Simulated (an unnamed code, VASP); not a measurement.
# Cross-check of HfS2 between VASP and the unnamed code, part 2 of 2

One calculation is typed for both programs; each brings its own data sets. How far apart do they land? Of the first pair: The structure shown is the start of the unnamed-code relaxation below; VASP solves that cell, so the two are compared at the walk's first step.

VASP 6.6.1 and the unnamed code.

So far. Step 6 (VASP: single point, PBE with D3(BJ), cell relaxed in …): The run ends at a pressure of -1.59 GPa, with forces up to 0.068 eV/Å.

**7. Differences**

What differs besides the data sets and the points named for the pairs above, as far as they apply: the data sets hold 38 valence electrons in the unnamed code (on its PAW soft_1 files) and 22 in VASP; the cutoff is 420 eV in the unnamed code and 500 eV in VASP; the unnamed code's pressure holds a Pulay correction, VASP's none. Total energies have different zeros and are not compared.

Compared:

```
              quantity  unnamed  VASP  difference
        pressure (GPa)   -1.01  -1.59       +0.58
gap on the k mesh (eV)   1.067  1.087      -0.020
```

Forces (eV/Å; atoms numbered as in POSCAR):

```
atom      unnamed x, y, z          VASP x, y, z
  S1  0.000, 0.000, 0.000   0.000, 0.000, 0.068
  S2  0.000, 0.000, 0.000  0.000, 0.000, -0.068
 Hf3  0.000, 0.000, 0.000   0.000, 0.000, 0.000
```

The forces differ by 32 meV/Å r.m.s., where the r.m.s. force is 0.000 eV/Å in the unnamed code and 0.032 eV/Å in VASP: the atoms lie near their places of rest in the unnamed code, so a percentage would say little (all taken over all components). A gap on the mesh is an upper bound, since the band edges may lie between its points; neither run holds spin-orbit coupling, which can move the band edges of a compound of Hf.

**8. VASP: zone-centre phonons, PBE with D3(BJ)**

Second derivatives magnify differences that forces hide, and they need a tight electronic threshold. The cell compared in this pair holds 58.46 Å³, against 67.55 Å³ for the pair before.

File INCAR:

```
SYSTEM = HfS2
PREC = Accurate
ENCUT = 500
EDIFF = 1E-08
NELM = 120
ISMEAR = 0
SIGMA = 0.01
LREAL = .FALSE.
ALGO = Normal
GGA = PE
IVDW = 12
NBANDS = 17
LASPH = .TRUE.
LORBIT = 11
LWAVE = .FALSE.
LCHARG = .FALSE.
ISIF = 2
IBRION = 6
NFREE = 2
POTIM = 0.015
NSW = 1
GGA_COMPAT = .FALSE.
EFERMI = MIDGAP
KPAR = 2
```

File POSCAR:

```
HfS2
1.0
    3.5261795377      0.0000000000      0.0000000000
   -1.7630897689      3.0537610579      0.0000000000
    0.0000000000      0.0000000000      5.4289410911
S Hf
2 1
Direct
    0.6666666667      0.3333333333      0.7292217930
    0.3333333333      0.6666666667      0.2707782070
    0.0000000000      0.0000000000      0.0000000000
```

File KPOINTS:

```
Automatic mesh
0
Gamma
9 9 6
0 0 0
```

The projector-augmented-wave data sets are S and Hf_pv (PBE family, release 64).

Run with:

```bash
$ mpirun -np 2 vasp_std
```

Numbers of over 12 decimals in the logs are rounded to 6 here.

The program printed:

```text
[... set-up lines as in an earlier step ...]
 entering main loop
       N       E                     dE             d eps       ncg     rms          rms(c)
DAV:   1     0.887818888383E+02    0.88782E+02   -0.10916E+04  2108   0.113E+03
DAV:   2    -0.196006052384E+02   -0.10838E+03   -0.10601E+03  2818   0.244E+02
DAV:   3    -0.241917282904E+02   -0.45911E+01   -0.45780E+01  2848   0.439E+01
DAV:   4    -0.242392860581E+02   -0.47558E-01   -0.47538E-01  2907   0.523E+00
[...]
DAV:  13    -0.226516806902E+02   -0.64844E-06   -0.95504E-06  2905   0.188E-02    0.663E-03
DAV:  14    -0.226516807459E+02   -0.55705E-07   -0.54929E-07  2713   0.472E-03    0.399E-03
DAV:  15    -0.226516807512E+02   -0.52357E-08   -0.42320E-08  2807   0.127E-03
   1 F= -.23800128E+02 E0= -.23800128E+02  d E =-.870740-144
[... from here on, the cycles between the ionic steps are left out ...]
   2 F= -.23799518E+02 E0= -.23799518E+02  d E =-.159492-137
   3 F= -.23799518E+02 E0= -.23799518E+02  d E =-.160594-137
   4 F= -.23799805E+02 E0= -.23799805E+02  d E =-.147561-165
   5 F= -.23797729E+02 E0= -.23797729E+02  d E =-.133367-124
   6 F= -.23799600E+02 E0= -.23799600E+02  d E =-.996608-146
   7 F= -.23799600E+02 E0= -.23799600E+02  d E =-.993960-146
   8 F= -.23798120E+02 E0= -.23798120E+02  d E =-.152298-145
   9 F= -.23798120E+02 E0= -.23798120E+02  d E =-.152294-145
 Finite differences progress:
  Degree of freedom:   4/  4
  Displacement:        2/  2
  Total:               8/  8
```

From OUTCAR (step 8):

```text
 Edisp (eV)   -1.14845

 Edisp (eV)   -1.14845

  Total       1.74953     1.74953     1.76347    -0.00000     0.00000     0.00000
  in kB      47.94877    47.94877    48.33081    -0.00000     0.00000     0.00000
  external pressure =       48.08 kB  Pullay stress =        0.00 kB

 POSITION                                       TOTAL-FORCE (eV/Angst)
 -----------------------------------------------------------------------------------
      1.76309      1.01792      3.95890         0.000000      0.000000     -0.065938
     -0.00000      2.03584      1.47004         0.000000      0.000000     -0.202931
      0.00000      0.00000     -0.01500        -0.000000      0.000000      0.268869
 -----------------------------------------------------------------------------------
    total drift:                                0.000000      0.000000      0.000145

  FREE ENERGIE OF THE ION-ELECTRON SYSTEM (eV)
  ---------------------------------------------------
  free  energy   TOTEN  =       -23.7981204154 eV

  energy  without entropy=      -23.7981204154  energy(sigma->0) =      -23.79812042

[... 1 part as in an earlier step ...]

[... 2 further parts left out ...]
[key lines of the parts left out:]
E-fermi :   5.3590
```

Levels, forces or a CONTCAR printed for this step are those of its last displaced cell, not of the structure at rest.

**9. The unnamed code: zone-centre phonons, PBE with D3(BJ)**

The same cell, functional and mesh now go to the unnamed code, which takes its cutoff from its data sets.

The cell is taken from a series of runs on this material, whose earlier steps may have relaxed, scaled, displaced or heated it; both programs get it as it stands.

File input.yaml:

```yaml
crystal:
  lattice:
    - [3.5261795377, 0.0, 0.0]
    - [-1.7630897689, 3.0537610579, 0.0]
    - [0.0, 0.0, 5.4289410911]
  atoms:
    - { symbol: S, position: [0.6666666667, 0.3333333333, 0.729221793] }
    - { symbol: S, position: [0.3333333333, 0.6666666667, 0.270778207] }
    - { symbol: Hf, position: [0.0, 0.0, 0.0] }
kpoints:
  mp_grid: { grid: [9, 9, 6] }
hamiltonian:
  xc: pbe
  dispersion: d3bj
  pseudopotentials: { kind: paw, paw: { folder: soft_1 } }
scf:
  occupations: { method: fixed }
output:
  eigenvalues: true
phonons:
  method: dfpt
  dielectric: true
  rigid_motions: translations
```

Run with:

```bash
$ dft run input.yaml --threads 4 --pin off --max-ram 10240MiB --backend cpu --events-out ev --progress --plain --runs-dir out
```

The program printed:

```text
[...]
Crystal: 3 atoms, lattice volume = 58.459 Å³
Basis set: ecut = 420 eV, 1105 PW (Γ), exchange–correlation on 48×48×80 points (8 copies of the dense FFT grid, shifted against one another)
Bands: 23, of which v1, the nominal top of the filled ones, is band 19 counted from 1 (18 counted from 0)
Symmetry: 12 space group operations
k-points: 140 of 486 (irreducible under 2 space group operations, time reversal used)
[...]
optical modes at Γ + LO–TO along q̂ = [1.0000, 0.0000, 0.0000]:
      ω (cm⁻¹)  modes    IR ((D/Å)²/amu)
[...]
optical modes at Γ + LO–TO along q̂ = [0.0000, 1.0000, 0.0000]:
      ω (cm⁻¹)  modes    IR ((D/Å)²/amu)
[...]
optical modes at Γ + LO–TO along q̂ = [0.0000, 0.0000, 1.0000]:
      ω (cm⁻¹)  modes    IR ((D/Å)²/amu)
        166.61      2            43.9373
        269.41      2             0.0000
        339.59      1             2.8426
        359.79      1             0.0000
[key lines of the parts left out:]
SCF converged after 12 iterations
Free energy (F): -17531.912722 eV
Fermi energy:    11.127090 eV
```

The job ended after 99 s (4 threads of Arm Neoverse V1, shared host; peak memory 1.9 GiB).

**10. Differences**

What differs besides the data sets and the points named for the pairs above, as far as they apply: fixed occupations in the unnamed code, narrow Gaussian smearing in VASP; the data sets hold 38 valence electrons in the unnamed code (on its PAW soft_1 files) and 22 in VASP; the unnamed code takes the dispersion share of the force constants at frozen C6 weights, VASP differentiates the full forces; VASP uses finite displacements, the unnamed code perturbation theory. Total energies have different zeros and are not compared.

Both answers:

```
                  quantity  unnamed  VASP  difference
optical mode 1 to 2 (cm⁻¹)   166.6  165.2     +0.83 %
optical mode 3 to 4 (cm⁻¹)   269.4  268.8     +0.24 %
     optical mode 5 (cm⁻¹)   320.7  321.4     -0.19 %
     optical mode 6 (cm⁻¹)   359.8  360.2     -0.12 %
```

Modes are paired by rising frequency, not by their patterns, so a pair may set unlike modes beside each other; they are those without the splitting of longitudinal modes.

**11. Summary of results**

| Quantity | Value |
| --- | --- |
| r.m.s. force difference (single point, PBE with D3(BJ), start cell, pair 1) | 30 meV/Å |
| r.m.s. force difference (single point, PBE with D3(BJ), cell relaxed in part, pair 2) | 32 meV/Å |
| difference in pressure (single point, PBE with D3(BJ), cell relaxed in part, pair 2) | 0.58 GPa |
| r.m.s. difference of the optical zone-centre modes, each program's sorted by frequency (zone-centre phonons, PBE with D3(BJ)) | 0.92 cm⁻¹ |
| difference in optical mode 1 to 2 (zone-centre phonons, PBE with D3(BJ)) | +0.8 % |

**Reading.** The r.m.s. force difference is 32 meV/Å (single point, PBE with D3(BJ), cell relaxed in part, pair 2), beyond the 12 meV/Å picked in this series as the mark of a large difference. The data sets hold unlike numbers of valence electrons (38 in the unnamed code and 22 in VASP), so part of the differences may come from the potentials. What causes the difference of the single point, PBE with D3(BJ), start cell, pair 1 pair stays open here. What causes the difference of the single point, PBE with D3(BJ), cell relaxed in part, pair 2 pair stays open here. Among the rows given in per cent, the largest difference of the zone-centre phonons, PBE with D3(BJ) pair is in optical mode 1 to 2, +0.8 %. Such differences can come from data sets, numerical settings and the points named under the comparisons, not from the functional's error against experiment.

[Lines on the potential files, build, host, timing and source positions are cut from VASP's logs without a mark.]

[Logs are printed without paths, hosts, clocks, repeated set-up lines and the standing remarks that a program may print on its own settings, such as how far it seeks lower states.]

[Hosts, paths, dates, database ids (printed as entryN), source tags and the programs' standing remarks are cut or masked in the printed files.]

[VASP runs that did not converge can be left out without a line of their own.]
